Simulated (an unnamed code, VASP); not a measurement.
## ZnBr2: VASP beside the unnamed code

Wanted: the spread between two codes on one cell, functional and k mesh. The cell comes out of the VASP series on this material, whose earlier steps may have relaxed, scaled or displaced it; both programs get it as it stands.

Main program and level: unnamed code; plane waves, with VASP 6.6.1 beside it; zone-centre phonons at PBEsol and band structure at HSE06.

## Step 1: The structure

Symmetry: C2/m, No. 12, monoclinic system. The conventional cell has a = 6.321 Å, b = 4.281 Å, c = 7.066 Å, α = 90.00°, β = 100.11°, γ = 90.00°. Nearest to Zn lie 6 Br at 2.42 to 2.83 Å. Nearest to Br lie 3 Zn at 2.42 to 2.83 Å. Farther neighbours and most contacts between anions are not listed.

## Step 2: unnamed code: zone-centre phonons, PBEsol

The unnamed code runs on its default PAW (the set named soft_2) files.

Second derivatives magnify differences that forces hide, and they need a tight electronic threshold.

Contents of input.yaml:

```yaml
crystal:
  lattice:
    - [3.16047, -2.140532, 0.0]
    - [3.16047, 2.140532, 0.0]
    - [-1.24067, 0.0, 6.955843]
  atoms:
    - { symbol: Zn, position: [0.0, 0.0, 0.0] }
    - { symbol: Br, position: [0.2703384834, 0.2703384834, 0.7969717345] }
    - { symbol: Br, position: [0.7296615166, 0.7296615166, 0.2030282655] }
hamiltonian:
  xc: pbesol
  pseudopotentials: { kind: paw }
kpoints:
  mp_grid: { grid: [12, 12, 6] }
scf:
  occupations: { method: fixed }
phonons:
  method: dfpt
  qpoints: [[0, 0, 0]]
  dielectric: true
  rigid_motions: translations
```

Command:

```bash
> dft run input.yaml --threads 4 --pin off --max-ram 9216MiB --backend cpu --events-out ev --progress --plain --runs-dir out
```

Numbers of over 12 decimals in the logs are rounded to 6 here.

The program printed:

```text
Engine: dft, aarch64-unknown-linux-gnu
Pseudopotentials: kind: paw
Pseudopotential: Zn, paw, valence charge 12, recommended cutoff 420 eV (normal), Zn.paw
Pseudopotential: Br, paw, valence charge 7, recommended cutoff 420 eV (normal), Br.paw
Functional definition: PBEsol
  exchange = pbesol_x
  correlation = pbesol_c
Crystal: 3 atoms, lattice volume = 94.114 Å³
Basis set: ecut = 420 eV, 1853 PW (Γ), exchange–correlation on 54×54×96 points (8 copies of the dense FFT grid, shifted against one another)
Bands: 17, of which v1, the nominal top of the filled ones, is band 13 counted from 1 (12 counted from 0)
Symmetry: 4 space group operations
k-points: 436 of 864 (irreducible under 1 space group operation, time reversal used)
Non-local potential: Zn, projectors of the file, l = 0: 2, l = 1: 2, l = 2: 3, l = 3: 1
Non-local potential: Br, projectors of the file, l = 0: 2, l = 1: 2, l = 2: 2
PAW form: soft (Blöchl's): semilocal exchange-correlation on the pseudo side does not see the compensation charge
PAW frozen core: Zn, regenerated for the run's functional, and the local potential with it (the file was generated under x = pbe(κ = 0.804, μ = 0.219515), c = pbe(β = 0.066725))
PAW frozen core: Br, regenerated for the run's functional, and the local potential with it (the file was generated under x = pbe(κ = 0.804, μ = 0.219515), c = pbe(β = 0.066725))
PAW one-centre angular grid: Zn, 590 points (default); XC on 64 Gauss nodes
PAW one-centre angular grid: Br, 110 points (default); XC on 64 Gauss nodes
Initial density: superposition of atomic densities (neutral atoms: chi_scale 0, normalization atom), corrected by the library's trained network
Initial wavefunctions: pseudopotential atomic-orbital guess
Functional: x = pbesol(κ = 0.804, μ = 0.123457), c = pbesol(β = 0.046)
SCF iter   1: F=—  HF=-8756.128671 eV  |F-HF|=—  |Δ(HF+E_count)|=         —  Δρ=3.05e-3  dr2=8.68e-3  ethr=1.77e-3  ⟨swp⟩=5.0  Hψ=35227  notcnv=0  defer=858
preconditioner: auto → Resta (q_TF=auto, 2.202 Å⁻¹)  ε∞=3.9  [insulator: Δε(μ)=3.064 eV  Ē_g=11.368 eV  n_scr=20 (ndim 8)  ℏωp=19.5 eV  f_vac=0.198  ε∞_Penn≈3.9]
SCF iter   2: F=—  HF=-8756.126934 eV  |F-HF|=—  |Δ(HF+E_count)|=   1.74e-3  Δρ=1.12e-3  dr2=2.00e-3  ethr=3.34e-5  ⟨swp⟩=2.1  Hψ=17083  notcnv=0  defer=872
SCF iter   3: F=—  HF=-8756.126726 eV  |F-HF|=—  |Δ(HF+E_count)|=   2.08e-4  Δρ=9.52e-4  dr2=5.29e-4  ethr=7.71e-6  ⟨swp⟩=2.0  Hψ=13080  notcnv=0  defer=872
SCF iter   4: F=—  HF=-8756.126586 eV  |F-HF|=—  |Δ(HF+E_count)|=   1.41e-4  Δρ=2.09e-4  dr2=3.27e-5  ethr=2.04e-6  ⟨swp⟩=2.4  Hψ=13495  notcnv=0  defer=872
SCF iter   5: F=—  HF=-8756.126602 eV  |F-HF|=—  |Δ(HF+E_count)|=   1.65e-5  Δρ=6.22e-5  dr2=6.69e-6  ethr=1.26e-7  ⟨swp⟩=2.2  Hψ=12855  notcnv=0  defer=501
SCF iter   6: F=—  HF=-8756.126602 eV  |F-HF|=—  |Δ(HF+E_count)|=   2.77e-7  Δρ=1.84e-5  dr2=2.78e-7  ethr=2.57e-8  ⟨swp⟩=2.4  Hψ=12480  notcnv=0  defer=4
SCF iter   7: F=—  HF=-8756.126603 eV  |F-HF|=—  |Δ(HF+E_count)|=   8.32e-7  Δρ=2.69e-6  dr2=1.08e-8  ethr=1.07e-9  ⟨swp⟩=2.3  Hψ=12726  notcnv=0
SCF iter   8: F=—  HF=-8756.126603 eV  |F-HF|=—  |Δ(HF+E_count)|=   1.79e-8  Δρ=7.99e-7  dr2=1.08e-9  ethr=4.14e-11  ⟨swp⟩=2.1  Hψ=10752  notcnv=0
SCF iter   9: F=-8756.126603 eV  HF=-8756.126603 eV  |F-HF|=7.09e-11  |Δ(HF+E_count)|=   1.68e-9  Δρ=1.62e-7  dr2=3.16e-11  ethr=1.00e-12  ⟨swp⟩=8.1  Hψ=57796  notcnv=0
SCF 1 converged in 9 iterations: F = -8756.126603 eV  dr2 = 3.16e-11
  greatest PAW one-centre occupation: 0.989 electrons in one spin orbital (limit 2), on the Zn atom at site 0 (counted from 0), in its partial waves of l = 2
NSCF: frozen V_eff on 3 k-points
DFPT response loops at Γ: preconditioner auto → none (the input reference at scf.mixing.eps_inf says where Resta's filter doesn't serve); β = 0.50; Broyden in place of MSR1
SCF converged after 9 iterations
Free energy (F): -8756.126603 eV
Harris-Foulkes:  -8756.126603 eV  (|F-HF|=7.09e-11)
Internal energy: -8756.126603 eV  (E = F + TS)
E sigma→0 (E₀):  -8756.126603 eV
Fermi energy:    1.390917 eV
--- Per-component energies (eV) ---
  E_band       = -90.833485
  E_kinetic    = 395.859403
  E_local      = -3224.707729  (includes V_loc(G=0)·N_el)
  E_nonlocal   = 760.245104
  E_hartree    = 1330.530290
  E_xc         = -656.295072
  E_vxc        = -257.067329  (∫ρ·V_xc dr)
  E_paw        = -6200.613407  (= ΣΔE_a)
  E_vpaw       = -426.222970  (= ΣTr[D̂ρ^β])
  E_aug_tail   = -0.000365  (compensation charges beyond the density's cutoff)
  E_ewald      = -1162.126722
  E_core_change = 0.981896  (= ΣΔE_core)
  E_smearing   = -0.000000  (= −TS)
  E_closure    = 0.000000  (closes the sum)
  Σ components = -8756.126603   (vs F -8756.126603, Δ=0.00e0)
--- Band table (eV; the first three rows and the last of 436) ---
  k-point 0: bands = [... 9 lower, 0.8853, 1.0713, 1.2270, 1.2931, 4.4838, 6.3653, 7.8133, 9.6286]
  k-point 1: bands = [... 9 lower, 0.8914, 1.0638, 1.1874, 1.2611, 4.6351, 6.3743, 7.8203, 9.4576]
  k-point 2: bands = [... 9 lower, 0.9055, 1.0471, 1.0838, 1.2540, 4.9369, 6.3882, 7.8345, 9.1662]
  k-point 435: bands = [... 9 lower, -0.7450, -0.0132, 0.7434, 0.9264, 4.8747, 7.3168, 9.3728, 9.5163]
--- Phonons (Γ-DFPT): 6 representative perturbations + reference, on 436 of 864 k-points (Σ response iterations 20) ---
  k mesh reduced under 1 symmetry operation, with k and −k counted as one. Each operation leaves every solved perturbation unchanged. A smaller set is not considered because the run solves the response to a homogeneous field
  ASR residual: 5.470e-5 → 0.000e0 eV/Å²; symmetrization residual: 2.411e-5 eV/Å²
  ASR residual per site (eV/Å²): 4.31e-5 5.47e-5 5.47e-5
  Γ frequencies (cm⁻¹): -75.87 0.00 0.00 0.00 70.96 71.48 93.65 153.80 248.22
  ε∞ (high-frequency dielectric tensor):
        4.082115     0.000000    -0.061345
        0.000000     3.937707     0.000000
       -0.061344     0.000000     2.691988
  softest optical mode at Γ: -75.87 cm⁻¹; the repairs (sum rule, projections) moved no ω² at Γ by more than (1.07 cm⁻¹)²
  Born effective charges Z* (e; rows j = field, columns β = displacement):
    site 0:
         2.68156    0.00000    0.02678
         0.00000    2.83593    0.00000
        -0.07443    0.00000    1.05467
    site 1:
        -1.34078    0.00000   -0.01339
         0.00000   -1.41796    0.00000
         0.03721    0.00000   -0.52733
    site 2:
        -1.34078    0.00000   -0.01339
         0.00000   -1.41796    0.00000
         0.03721    0.00000   -0.52733
  Z* charge neutrality: 2.424e-5 e pre-enforcement
  k-mesh period / interband length: 45.8 Å / 1.99 Å = 23.00 at k = (0.0000, 0.0000, 0.0000), direct gap 3.191 eV — 14 or more, which is no proof of convergence
  optical modes at Γ without the LO–TO term, one row a degenerate level:
      ω (cm⁻¹)  modes    IR ((D/Å)²/amu)
        -75.87      1             3.9990
         70.96      1             0.0000
         71.48      1             0.0000
         93.65      1             2.2902
        153.80      1             0.0000
        248.22      1             1.8415
  optical modes at Γ + LO–TO along q̂ = [1.0000, 0.0000, 0.0000]:
      ω (cm⁻¹)  modes    IR ((D/Å)²/amu)
        -75.87      1             3.9990
         70.96      1             0.0000
         71.48      1             0.0000
        136.10      1             1.7244
        153.80      1             0.0000
        267.80      1             2.4073
  optical modes at Γ + LO–TO along q̂ = [0.0000, 1.0000, 0.0000]:
      ω (cm⁻¹)  modes    IR ((D/Å)²/amu)
[...]
153.80      1             0.0000
        248.22      1             1.8415
  optical modes at Γ + LO–TO along q̂ = [0.0000, 0.0000, 1.0000]:
      ω (cm⁻¹)  modes    IR ((D/Å)²/amu)
        -75.87      1             3.9990
         70.96      1             0.0000
         71.48      1             0.0000
        101.71      1             2.4127
        153.80      1             0.0000
        254.40      1             1.7190
--- Phonons (arbitrary-q DFPT): 1 explicit q-point ---
  q = [0, 0, 0] (of the zone-centre solve; hermiticity 5.42e-6, symmetrization 3.57e-6): -75.87 -0.00 -0.00 -0.00 70.96 71.48 93.65 153.80 248.22
  sum rule: each row above includes the acoustic sum rule's correction from the zone centre's row sums; it moved no ω² by more than (0.46 cm⁻¹)²
```

Run time: 3.7 min. Hardware: 4 threads of Arm Neoverse V1, shared host; peak memory 2.6 GiB; 14 min of CPU time.

(Part 1 of 3 ends here.)

[Lines on the potential files, build, host, timing and source positions are cut from VASP's logs without a mark.]

[Logs are printed without paths, hosts, clocks, repeated set-up lines and the standing remarks that a program may print on its own settings, such as how far it seeks lower states.]

[Hosts, paths, dates, database ids (printed as entryN), source tags and the programs' standing remarks are cut or masked in the printed files.]
